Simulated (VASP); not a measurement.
# PIr2 (Fm-3m) in VASP: single point with r2SCAN

Aim: the single point of PIr2 with r2SCAN.

Everything below comes from runs of VASP 6.6.1. Logs are shortened: lines on timing, memory, paths and dates and some standing lists are left out, and cuts for length are marked.

## (1) The cell of the first run

The structure is cubic, space group Fm-3m (No. 225). Conventional cell: a = 5.535 Å, b = 5.535 Å, c = 5.535 Å, α = 90.00°, β = 90.00°, γ = 90.00°. P (site symmetry m-3m) has 8 Ir at 2.40 Å within 3.2 Å. Ir (site symmetry -43m) has 4 P at 2.40 Å and 6 Ir at 2.77 Å within 3.2 Å.

## (2) Single point, r2SCAN, collinear spin, zero start

POSCAR

```
PIr2
1.0
    3.9138360000      0.0000000000      0.0000000000
    1.9569180000      3.3894814022      0.0000000000
    1.9569180000      1.1298271341      3.1956337123
P Ir
1 2
Direct
    0.0000000000      0.0000000000      0.0000000000
    0.2500000000      0.2500000000      0.2500000000
    0.7500000000      0.7500000000      0.7500000000
```

INCAR.step1

```
SYSTEM = PIr2
PREC = Accurate ; ENCUT = 520
ISMEAR = -1 ; SIGMA = 0.1
LREAL = .False. ; LASPH = .True.
NELM = 150 ; ISPIN = 2
MAGMOM = 0 0 0 ; LMAXMIX = 4
NBANDS = 22 ; GGA = PE
ALGO = Normal ; EDIFF = 1E-4
LWAVE = .True. ; LCHARG = .False.
```

INCAR.step2

```
SYSTEM = PIr2
PREC = Accurate ; ENCUT = 520
EDIFF = 1E-6 ; ISMEAR = -1
SIGMA = 0.1 ; LREAL = .False.
LASPH = .True. ; NELM = 150
ALGO = Normal ; ISIF = 2
LWAVE = .False. ; LCHARG = .False.
ISPIN = 2 ; MAGMOM = 0 0 0
LORBIT = 11 ; LMAXMIX = 4
METAGGA = R2SCAN ; LMIXTAU = .True.
NBANDS = 22 ; ISTART = 1
```

KPOINTS

```
Automatic mesh
0
Gamma
  7 7 7
  0 0 0
```

Potentials or basis: VASP PAW PBE potentials, release 64 (P, Ir).

Launch:

```sh
$ cat potpaw_PBE.64/P/POTCAR potpaw_PBE.64/Ir/POTCAR > POTCAR
$ cp INCAR.step1 INCAR
$ mpirun -np 1 vasp_std > vasp.out
$ cp INCAR.step2 INCAR
$ mpirun -np 1 vasp_std > vasp.out
```

OUTCAR:

```text
SYSTEM = PIr2
   PREC = Accurate
   ENCUT = 520
   EDIFF = 1E-6
   ISMEAR = -1
   LREAL = .False.
   LASPH = .True.
   NELM = 150
   ISIF = 2
   ISPIN = 2
   LORBIT = 11
   METAGGA = R2SCAN
   ISTART = 1

 ion  position               nearest neighbor table
   1  0.000  0.000  0.000-   3 2.40   2 2.40   2 2.40   3 2.40   3 2.40   3 2.40   2 2.40   2 2.40

   2  0.250  0.250  0.250-   1 2.40   1 2.40   1 2.40   1 2.40   3 2.77   3 2.77   3 2.77   3 2.77
                             3 2.77   3 2.77
   3  0.750  0.750  0.750-   1 2.40   1 2.40   1 2.40   1 2.40   2 2.77   2 2.77   2 2.77   2 2.77
                             2 2.77   2 2.77

  LATTYP: Found a face centered cubic cell.
 ALAT       =     5.5349999520

  Lattice vectors:

 A1 = (   3.9138360000,   0.0000000000,   0.0000000000)
 A2 = (   1.9569180000,   3.3894814022,   0.0000000000)
 A3 = (   1.9569180000,   1.1298271341,   3.1956337123)

Analysis of symmetry for initial positions (statically):
=====================================================================
 Subroutine PRICEL returns:
 Original cell was already a primitive cell.

 Routine SETGRP: Setting up the symmetry group for a
 face centered cubic supercell.

 Subroutine GETGRP returns: Found 48 space group operations
 (whereof 48 operations were pure point group operations)
 out of a pool of 48 trial point group operations.

The static configuration has the point symmetry O_h .

Analysis of symmetry for dynamics (positions and initial velocities):
=====================================================================
 Subroutine PRICEL returns:
 Original cell was already a primitive cell.

 Routine SETGRP: Setting up the symmetry group for a
 face centered cubic supercell.

 Subroutine GETGRP returns: Found 48 space group operations
 (whereof 48 operations were pure point group operations)
 out of a pool of 48 trial point group operations.

The dynamic configuration has the point symmetry O_h .

Analysis of structural, dynamic, and magnetic symmetry:
=====================================================================
 Subroutine PRICEL returns:
 Original cell was already a primitive cell.

 Routine SETGRP: Setting up the symmetry group for a
 face centered cubic supercell.

 Subroutine GETGRP returns: Found 48 space group operations
 (whereof 48 operations were pure point group operations)
 out of a pool of 48 trial point group operations.

The overall configuration has the point symmetry O_h .

 Subroutine INISYM returns: Found 48 space group operations
 (whereof 48 operations are pure point group operations),
 and found     1 'primitive' translations

[... 116 lines left out ...]
   METAGGA = R2SCAN    functional components
   LHFCALC =     F    Hartree Fock is set to
   AEXX    =    0.0000 exact exchange contribution
   IVDW    =     0    specifies the selected vdW correction
   LEPSILON=     F    determine dielectric tensor
   LRPA    =     F    only Hartree local field effects (RPA)
 spin polarized calculation
  energy-cutoff  :      520.00
  volume of cell :       42.39
 maximum number of plane-waves:      1155
 NGX is ok and might be reduce to    30
   NGX = 15   NGY = 15   NGZ = 15

 number of electron      23.0000001 magnetization       0.0000002

 number of electron      23.0000001 magnetization      -0.0000004

 Free energy of the ion-electron system (eV)
  ---------------------------------------------------
  ext. energy  EPLUGINS =         0.00000000
  ---------------------------------------------------
  free energy    TOTEN  =      -115.14462997 eV

  energy without entropy =     -115.11768530  energy(sigma->0) =     -115.13115763

 E-fermi :   9.7598     XC(G=0): -14.0322

 val. band max:        9.6422255604   @ k =   0.1429   0.1429  -0.0000
 cond. band min:      10.0834821459   @ k =  -0.2857   0.1429   0.0000
 fundamental gap:      0.4412565856
 Fermi energy:         9.7598185566

 spin component 1

 k-point     1 :       0.0000    0.0000    0.0000
  band No.  band energies     occupation
      1      -5.3625      1.00000
      2       1.8020      1.00000
      3       1.8020      1.00000
      4       1.8021      1.00000
      5       3.6504      1.00000
      6       3.6504      1.00000
[... 489 lines left out ...]
     21      23.7554      0.00000
     22      24.7449      0.00000
 Fermi energy:         9.7598185566

 spin component 2

 k-point     1 :       0.0000    0.0000    0.0000
  band No.  band energies     occupation
      1      -5.3625      1.00000
      2       1.8020      1.00000
      3       1.8020      1.00000
      4       1.8020      1.00000
      5       3.6504      1.00000
      6       3.6504      1.00000
[... 489 lines left out ...]
     21      23.7554      0.00000
     22      24.7449      0.00000

------------------------ aborting loop because EDIFF is reached ----------------------------------------

  FORCE on cell =-STRESS in cart. coord.  units (eV):
  Direction    XX          YY          ZZ          XY          YZ          ZX
  --------------------------------------------------------------------------------------
  -------------------------------------------------------------------------------------
  Total        0.9740134      0.9740134      0.9740134      0.0000000      0.0000000      0.0000000
  in kB       36.8114259     36.8114259     36.8114259      0.0000000      0.0000000      0.0000000
  external PRESSURE =      36.8114259 kB  Pullay stress =       0.0000000 kB

 VOLUME and BASIS-vectors are now :
 -----------------------------------------------------------------------------
  energy-cutoff  :      520.00
  volume of cell :       42.39
      direct lattice vectors                 reciprocal lattice vectors
     3.913836000  0.000000000  0.000000000     0.255503808 -0.147515192 -0.104308993
     1.956918000  3.389481402  0.000000000     0.000000000  0.295030384 -0.104308993
     1.956918000  1.129827134  3.195633712     0.000000000  0.000000000  0.312926978

 POSITION                                       TOTAL-FORCE (eV/Angst)
 -----------------------------------------------------------------------------------
      0.00000      0.00000      0.00000        -0.000000     -0.000000     -0.000000
      1.95692      1.12983      0.79891         0.000000      0.000000     -0.000000
      5.87075      3.38948      2.39673        -0.000000     -0.000000      0.000000
 -----------------------------------------------------------------------------------
    total drift:                                0.000000     -0.000000     -0.000000

  FREE ENERGIE OF THE ION-ELECTRON SYSTEM (eV)
  ---------------------------------------------------
  free  energy   TOTEN  =      -115.1446299678 eV

  energy  without entropy=     -115.1176852977  energy(sigma->0) =     -115.13115763

 total charge

# of ion       s       p       d       tot
------------------------------------------
    1        0.942   1.403   0.000   2.345
    2        0.637   0.715   7.271   8.623
    3        0.637   0.715   7.271   8.623
--------------------------------------------------
tot          2.215   2.832  14.543  19.590

 magnetization (x)

# of ion       s       p       d       tot
------------------------------------------
    1       -0.000  -0.000   0.000  -0.000
    2        0.000  -0.000   0.000   0.000
    3        0.000  -0.000   0.000   0.000
--------------------------------------------------
tot         -0.000  -0.000   0.000  -0.000
```

OUTCAR.step1:

```text
SYSTEM = PIr2
   PREC = Accurate
   ENCUT = 520
   ISMEAR = -1
   LREAL = .False.
   LASPH = .True.
   NELM = 150
[... 1241 lines left out ...]
      0.00000      0.00000      0.00000         0.000000     -0.000000      0.000000
      1.95692      1.12983      0.79891         0.000000     -0.000000     -0.000000
      5.87075      3.38948      2.39673        -0.000000      0.000000      0.000000
 -----------------------------------------------------------------------------------
    total drift:                                0.000000     -0.000000     -0.000000

  FREE ENERGIE OF THE ION-ELECTRON SYSTEM (eV)
  ---------------------------------------------------
  free  energy   TOTEN  =       -24.2804530126 eV

  energy  without entropy=      -24.2516349796  energy(sigma->0) =      -24.26604400
```

OSZICAR.step1:

```text
N       E                     dE             d eps       ncg     rms          rms(c)
DAV:   1     0.185209894185E+03    0.18521E+03   -0.10087E+04  1760   0.976E+02
DAV:   2    -0.169945013320E+02   -0.20220E+03   -0.18534E+03  1766   0.284E+02
DAV:   3    -0.252039890471E+02   -0.82095E+01   -0.80614E+01  2204   0.643E+01
DAV:   4    -0.253519253278E+02   -0.14794E+00   -0.14780E+00  2016   0.830E+00
DAV:   5    -0.253554641538E+02   -0.35388E-02   -0.35385E-02  2208   0.129E+00    0.247E+01
DAV:   6    -0.243900434437E+02    0.96542E+00   -0.17510E+00  2418   0.148E+01    0.980E+00
DAV:   7    -0.243069221840E+02    0.83121E-01   -0.10141E-01  2018   0.206E+00    0.490E+00
DAV:   8    -0.242811311570E+02    0.25791E-01   -0.27033E-02  1988   0.840E-01    0.751E-01
DAV:   9    -0.242805959247E+02    0.53523E-03   -0.21291E-03  2144   0.325E-01    0.373E-01
DAV:  10    -0.242804696431E+02    0.12628E-03   -0.43032E-04  2162   0.192E-01    0.897E-02
DAV:  11    -0.242804530126E+02    0.16630E-04   -0.29060E-05  1228   0.456E-02
   1 F= -.24280453E+02 E0= -.24266044E+02  d E =-.288180E-01  mag=    -0.0000
```

It took 2.2 min on 1 thread of Intel Xeon Platinum 8488C (Sapphire Rapids), shared host; peak memory 0.21 GiB.

Results:

```
Free energy                                           : -115.1446 eV
Pressure                                              : 3.7 GPa
Net moment                                            : 0.00 μB per cell
Valence electrons inside the program's atomic spheres : P 2.35; Ir 8.62
```

Caveat: the cell stands under pressure; no moment was typed at the start, so none could form; the PAW data sets were made with another functional, which shifts forces and pressure a little; spin-orbit coupling is left out, which moves the levels of the heavy elements.
